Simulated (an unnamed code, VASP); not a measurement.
# Cross-check of CdS (Greenockite) between VASP and the unnamed code

Aim: how closely do two programs agree when they are given the same cell, functional and k mesh? The cell is taken from a series of runs on this material, whose earlier steps may have relaxed, scaled, displaced or heated it; both programs get it as it stands.

Main program and level: unnamed code; plane waves, with VASP 6.6.1 beside it; PBE, spin-orbit coupling.

### 1. Starting point

The structure is hexagonal, space group P6_3mc (No. 186). Conventional cell: a = 4.150 Å, b = 4.150 Å, c = 6.737 Å, α = 90.00°, β = 90.00°, γ = 120.00°. Nearest to Cd lie 4 S at 2.53 to 2.54 Å. Nearest to S lie 4 Cd at 2.53 to 2.54 Å. Farther neighbours and most contacts between anions are not listed.

### 2. VASP: single point, PBE, spin-orbit coupling

A single point takes one fixed geometry, so differences don't come from the geometry; what else differs is listed under the comparison.

Lines of VASP's logs that name or quote its potential files are left out.

Input file INCAR:

```
PREC     = Accurate       # precision mode
ENCUT    = 520            # plane-wave cutoff, eV
EDIFF    = 1E-7           # SCF threshold, eV
ISMEAR   = 0              # smearing method
SIGMA    = 0.01           # smearing width, eV
LREAL    = F              # projectors in reciprocal space
LASPH    = T              # aspherical terms in the spheres
NELM     = 150            # most SCF steps
ALGO     = Normal         # electronic algorithm
ISIF     = 2              # what is computed and relaxed
LWAVE    = F              # write WAVECAR
LCHARG   = T              # write CHGCAR
LNONCOLLINEAR= T              # non-collinear magnetism
MAGMOM   = 0 0 0 0 0 0 0 0 0 0 0 0 # initial moments
LORBIT   = 11             # projections on sites
LSORBIT  = T              # spin-orbit coupling
GGA_COMPAT= F            
LORBMOM  = T            
GGA      = PE             # functional
LVHAR    = T            
NBANDS   = 50             # bands
```

Input file POSCAR:

```
CdS
1.0
    4.1500000000      0.0000000000      0.0000000000
   -2.0750000000      3.5940054257      0.0000000000
    0.0000000000      0.0000000000      6.7370000000
Cd S
2 2
Direct
    0.6666666667      0.3333333333      0.5000000000
    0.3333333333      0.6666666667      0.0000000000
    0.6666666667      0.3333333333      0.8750000000
    0.3333333333      0.6666666667      0.3750000000
```

Input file KPOINTS:

```
Automatic mesh
0
Gamma
  6 6 4
```

The projector-augmented-wave data sets are Cd and S (PBE family, release 64).

Run with:

```console
$ mpirun -np 1 vasp_ncl > vasp.out
```

Numbers of over 12 decimals in the logs are rounded to 6 here.

What it wrote:

```text
[banner, memory and clock lines left out]
POSCAR found type information on POSCAR CdS
 POSCAR found :  2 types and       4 ions
 LDA part: xc-table for (Slater+PW92), standard interpolation
 POSCAR, INCAR and KPOINTS ok, starting setup
 FFT: planning ... GRIDC
 FFT: planning ... GRID_SOFT
 FFT: planning ... GRID
 WAVECAR not read
 entering main loop
N       E                     dE             d eps       ncg     rms          rms(c)
DAV:   1     0.260219647940E+03    0.26022E+03   -0.17311E+04  2808   0.133E+03
DAV:   2     0.345045469458E+01   -0.25677E+03   -0.24726E+03  3106   0.339E+02
DAV:   3    -0.131832463674E+02   -0.16634E+02   -0.16509E+02  3314   0.849E+01
DAV:   4    -0.134082111113E+02   -0.22496E+00   -0.22466E+00  3206   0.942E+00
DAV:   5    -0.134121659268E+02   -0.39548E-02   -0.39540E-02  3332   0.123E+00    0.114E+01
DAV:   6    -0.123415394585E+02    0.10706E+01   -0.18924E+00  3428   0.149E+01    0.890E+00
DAV:   7    -0.123306588145E+02    0.10881E-01   -0.85328E-01  3056   0.511E+00    0.405E+00
DAV:   8    -0.123255232755E+02    0.51355E-02   -0.11193E-01  3136   0.340E+00    0.757E-01
DAV:   9    -0.123235324205E+02    0.19909E-02   -0.13168E-02  3264   0.145E+00    0.363E-01
DAV:  10    -0.123239261773E+02   -0.39376E-03   -0.17185E-03  3048   0.269E-01    0.108E-01
DAV:  11    -0.123241073104E+02   -0.18113E-03   -0.73298E-04  3146   0.293E-01    0.739E-02
DAV:  12    -0.123241727264E+02   -0.65416E-04   -0.21412E-04  2934   0.107E-01    0.249E-02
DAV:  13    -0.123241725999E+02    0.12657E-06   -0.90827E-06  3314   0.186E-02    0.164E-02
DAV:  14    -0.123241734717E+02   -0.87187E-06   -0.38704E-06  2950   0.157E-02    0.860E-03
DAV:  15    -0.123241735749E+02   -0.10319E-06   -0.65873E-07  3234   0.634E-03    0.379E-03
DAV:  16    -0.123241735916E+02   -0.16672E-07   -0.39957E-08  1952   0.194E-03
   1 F= -.12324174E+02 E0= -.12324174E+02  d E =-.873985E-49  mag=     0.0000     0.0000     0.0000
```

From OUTCAR (step 2):

```text
 ion  position               nearest neighbor table
   1  0.667  0.333  0.500-   3 2.53   4 2.54   4 2.54   4 2.54
   2  0.333  0.667  0.000-   4 2.53   3 2.54   3 2.54   3 2.54
   3  0.667  0.333  0.875-   1 2.53   2 2.54   2 2.54   2 2.54
   4  0.333  0.667  0.375-   2 2.53   1 2.54   1 2.54   1 2.54

The overall configuration has the point symmetry C_3v.
 The point group associated with its full space group is C_6v.

----------------------------------------------------------------------------------------

  volume of cell :     100.4832

  direct lattice vectors                    reciprocal lattice vectors
     4.150000000  0.000000000  0.000000000     0.240963855  0.139120547  0.000000000
    -2.075000000  3.594005426  0.000000000     0.000000000  0.278241094  0.000000000
     0.000000000  0.000000000  6.737000000     0.000000000  0.000000000  0.148434021

 Following reciprocal coordinates:
            Coordinates               Weight
  0.000000  0.000000  0.000000      1.000000
  0.166667 -0.000000  0.000000      6.000000
  0.333333  0.000000  0.000000      6.000000
  0.500000 -0.000000  0.000000      3.000000
  0.166667  0.166667  0.000000      6.000000
  0.333333  0.166667  0.000000     12.000000
  0.333333  0.333333  0.000000      2.000000
[...]
39       4.9096      0.00000
     40       4.9096      0.00000
     41       6.6514      0.00000
     42       6.6514      0.00000
     43       6.6554      0.00000
     44       6.6554      0.00000
     45       8.6524      0.00000
     46       8.6524      0.00000
     47       8.6956      0.00000
     48       8.6956      0.00000

 [... further k-points ...]

 [bands above 48 left out]

------------------------ aborting loop because EDIFF is reached ----------------------------------------

  FORCE on cell =-STRESS in cart. coord.  units (eV):
  Direction    XX          YY          ZZ          XY          YZ          ZX
  --------------------------------------------------------------------------------------
  augment    30.00157    30.00160    30.01611     0.00002     0.00000    -0.00000
  -------------------------------------------------------------------------------------
  Total        1.3596822      1.3596822      1.7645128      0.0000000      0.0000000      0.0000000
  in kB       21.6797669     21.6797669     28.1346827      0.0000000      0.0000000      0.0000000
  external PRESSURE =      23.8314055 kB  Pullay stress =       0.0000000 kB

 VOLUME and BASIS-vectors are now :
 -----------------------------------------------------------------------------
  energy-cutoff  :      520.00
  volume of cell :      100.48
      direct lattice vectors                 reciprocal lattice vectors
     4.150000000  0.000000000  0.000000000     0.240963855  0.139120547  0.000000000
    -2.075000000  3.594005426  0.000000000     0.000000000  0.278241094  0.000000000
     0.000000000  0.000000000  6.737000000     0.000000000  0.000000000  0.148434021

 POSITION                                       TOTAL-FORCE (eV/Angst)
 -----------------------------------------------------------------------------------
      2.07500      1.19800      3.36850         0.000000     -0.000000     -0.068355
     -0.00000      2.39600      0.00000        -0.000000      0.000000     -0.068355
      2.07500      1.19800      5.89487        -0.000000      0.000000      0.068355
     -0.00000      2.39600      2.52637        -0.000000     -0.000000      0.068355
 -----------------------------------------------------------------------------------
    total drift:                               -0.000000      0.000000     -0.000691

  FREE ENERGIE OF THE ION-ELECTRON SYSTEM (eV)
  ---------------------------------------------------
  free  energy   TOTEN  =       -12.3241735916 eV

  energy  without entropy=      -12.3241735916  energy(sigma->0) =      -12.32417359

 orbital moment (x)

 # of ion     p       d       tot
 ----------------------------------------
  1         0.000  -0.000  -0.000
  2         0.000  -0.000  -0.000
  3        -0.000   0.000  -0.000
  4         0.000   0.000   0.000
 ----------------------------------------
            0.000  -0.000  -0.000

 orbital moment (y)

 # of ion     p       d       tot
 ----------------------------------------
  1         0.000  -0.000  -0.000
  2         0.000  -0.000  -0.000
  3         0.000   0.000   0.000
  4         0.000   0.000   0.000
 ----------------------------------------
            0.000  -0.000  -0.000

 orbital moment (z)

 # of ion     p       d       tot
 ----------------------------------------
  1         0.000   0.000   0.000
  2         0.000   0.000   0.000
  3         0.000   0.000   0.000
  4         0.000   0.000   0.000
 ----------------------------------------
            0.000   0.000   0.000

 Spin-Orbit-Coupling matrix elements

 Ion:    1  E_soc:     -0.0565776
 l=   1
     0.0000000    -0.0024365    -0.0024278
    -0.0024365     0.0000000    -0.0024365
    -0.0024278    -0.0024365     0.0000000
 l=   2
     0.0000000    -0.0013920     0.0000000    -0.0013920    -0.0056160
    -0.0013920     0.0000000    -0.0042119    -0.0013802    -0.0013920
     0.0000000    -0.0042119     0.0000000    -0.0042119     0.0000000
    -0.0013920    -0.0013802    -0.0042119     0.0000000    -0.0013920
    -0.0056160    -0.0013920     0.0000000    -0.0013920     0.0000000
 l=   3
     0.0000000     0.0000000     0.0000000     0.0000000     0.0000000     0.0000000     0.0000000
     0.0000000     0.0000000     0.0000000     0.0000000     0.0000000     0.0000000     0.0000000
     0.0000000     0.0000000     0.0000000     0.0000000     0.0000000     0.0000000     0.0000000
     0.0000000     0.0000000     0.0000000     0.0000000     0.0000000     0.0000000     0.0000000
     0.0000000     0.0000000     0.0000000     0.0000000     0.0000000     0.0000000     0.0000000
     0.0000000     0.0000000     0.0000000     0.0000000     0.0000000     0.0000000     0.0000000
     0.0000000     0.0000000     0.0000000     0.0000000     0.0000000     0.0000000     0.0000000

 Ion:    2  E_soc:     -0.0565776
 l=   1
     0.0000000    -0.0024365    -0.0024278
    -0.0024365     0.0000000    -0.0024365
    -0.0024278    -0.0024365     0.0000000
 l=   2
     0.0000000    -0.0013920     0.0000000    -0.0013920    -0.0056160
    -0.0013920     0.0000000    -0.0042119    -0.0013802    -0.0013920
     0.0000000    -0.0042119     0.0000000    -0.0042119     0.0000000
    -0.0013920    -0.0013802    -0.0042119     0.0000000    -0.0013920
    -0.0056160    -0.0013920     0.0000000    -0.0013920     0.0000000
 l=   3
     0.0000000     0.0000000     0.0000000     0.0000000     0.0000000     0.0000000     0.0000000
     0.0000000     0.0000000     0.0000000     0.0000000     0.0000000     0.0000000     0.0000000
     0.0000000     0.0000000     0.0000000     0.0000000     0.0000000     0.0000000     0.0000000
     0.0000000     0.0000000     0.0000000     0.0000000     0.0000000     0.0000000     0.0000000
     0.0000000     0.0000000     0.0000000     0.0000000     0.0000000     0.0000000     0.0000000
     0.0000000     0.0000000     0.0000000     0.0000000     0.0000000     0.0000000     0.0000000
     0.0000000     0.0000000     0.0000000     0.0000000     0.0000000     0.0000000     0.0000000

 Ion:    3  E_soc:     -0.0021078
 l=   1
     0.0000000    -0.0003497    -0.0003545
    -0.0003497     0.0000000    -0.0003497
    -0.0003545    -0.0003497     0.0000000
 l=   2
     0.0000000     0.0000000     0.0000000     0.0000000     0.0000000
     0.0000000     0.0000000     0.0000000     0.0000000     0.0000000
     0.0000000     0.0000000     0.0000000     0.0000000     0.0000000
     0.0000000     0.0000000     0.0000000     0.0000000     0.0000000
     0.0000000     0.0000000     0.0000000     0.0000000     0.0000000
 l=   3
     0.0000000     0.0000000     0.0000000     0.0000000     0.0000000     0.0000000     0.0000000
     0.0000000     0.0000000     0.0000000     0.0000000     0.0000000     0.0000000     0.0000000
     0.0000000     0.0000000     0.0000000     0.0000000     0.0000000     0.0000000     0.0000000
     0.0000000     0.0000000     0.0000000     0.0000000     0.0000000     0.0000000     0.0000000
     0.0000000     0.0000000     0.0000000     0.0000000     0.0000000     0.0000000     0.0000000
     0.0000000     0.0000000     0.0000000     0.0000000     0.0000000     0.0000000     0.0000000
     0.0000000     0.0000000     0.0000000     0.0000000     0.0000000     0.0000000     0.0000000

 Ion:    4  E_soc:     -0.0021078
 l=   1
     0.0000000    -0.0003497    -0.0003545
    -0.0003497     0.0000000    -0.0003497
    -0.0003545    -0.0003497     0.0000000
 l=   2
     0.0000000     0.0000000     0.0000000     0.0000000     0.0000000
     0.0000000     0.0000000     0.0000000     0.0000000     0.0000000
     0.0000000     0.0000000     0.0000000     0.0000000     0.0000000
     0.0000000     0.0000000     0.0000000     0.0000000     0.0000000
     0.0000000     0.0000000     0.0000000     0.0000000     0.0000000
 l=   3
     0.0000000     0.0000000     0.0000000     0.0000000     0.0000000     0.0000000     0.0000000
     0.0000000     0.0000000     0.0000000     0.0000000     0.0000000     0.0000000     0.0000000
     0.0000000     0.0000000     0.0000000     0.0000000     0.0000000     0.0000000     0.0000000
     0.0000000     0.0000000     0.0000000     0.0000000     0.0000000     0.0000000     0.0000000
     0.0000000     0.0000000     0.0000000     0.0000000     0.0000000     0.0000000     0.0000000
     0.0000000     0.0000000     0.0000000     0.0000000     0.0000000     0.0000000     0.0000000
     0.0000000     0.0000000     0.0000000     0.0000000     0.0000000     0.0000000     0.0000000

 total charge
# of ion       s       p       d       tot
------------------------------------------
    1        0.422   0.320   9.565  10.307
    2        0.422   0.320   9.565  10.307
    3        1.323   2.400   0.000   3.723
    4        1.323   2.400   0.000   3.723
--------------------------------------------------
tot          3.491   5.439  19.130  28.061

 magnetization (x)
# of ion       s       p       d       tot
------------------------------------------
    1        0.000   0.000   0.000   0.000
    2        0.000   0.000   0.000   0.000
    3        0.000   0.000   0.000   0.000
    4        0.000  -0.000   0.000  -0.000
--------------------------------------------------
tot          0.000   0.000   0.000   0.000

 magnetization (y)
# of ion       s       p       d       tot
------------------------------------------
    1        0.000  -0.000   0.000  -0.000
    2        0.000   0.000   0.000   0.000
    3        0.000  -0.000   0.000  -0.000
    4        0.000   0.000   0.000   0.000
--------------------------------------------------
tot          0.000  -0.000   0.000  -0.000

 magnetization (z)
# of ion       s       p       d       tot
------------------------------------------
    1        0.000   0.000   0.000   0.000
    2        0.000   0.000   0.000   0.000
    3        0.000   0.000   0.000   0.000
    4        0.000   0.000   0.000   0.000
--------------------------------------------------
tot          0.000   0.000   0.000   0.000
```

The run ends at a pressure of 2.38 GPa, with forces up to 0.068 eV/Å.

[end of part 1 of 2]

[Lines on the potential files, build, host, timing and source positions are cut from VASP's logs without a mark.]

[Logs are printed without paths, hosts, clocks, repeated set-up lines and the standing remarks that a program may print on its own settings, such as how far it seeks lower states.]

[Hosts, paths, dates, database ids (printed as entryN), source tags and the programs' standing remarks are cut or masked in the printed files.]

[VASP runs that did not converge can be left out without a line of their own.]
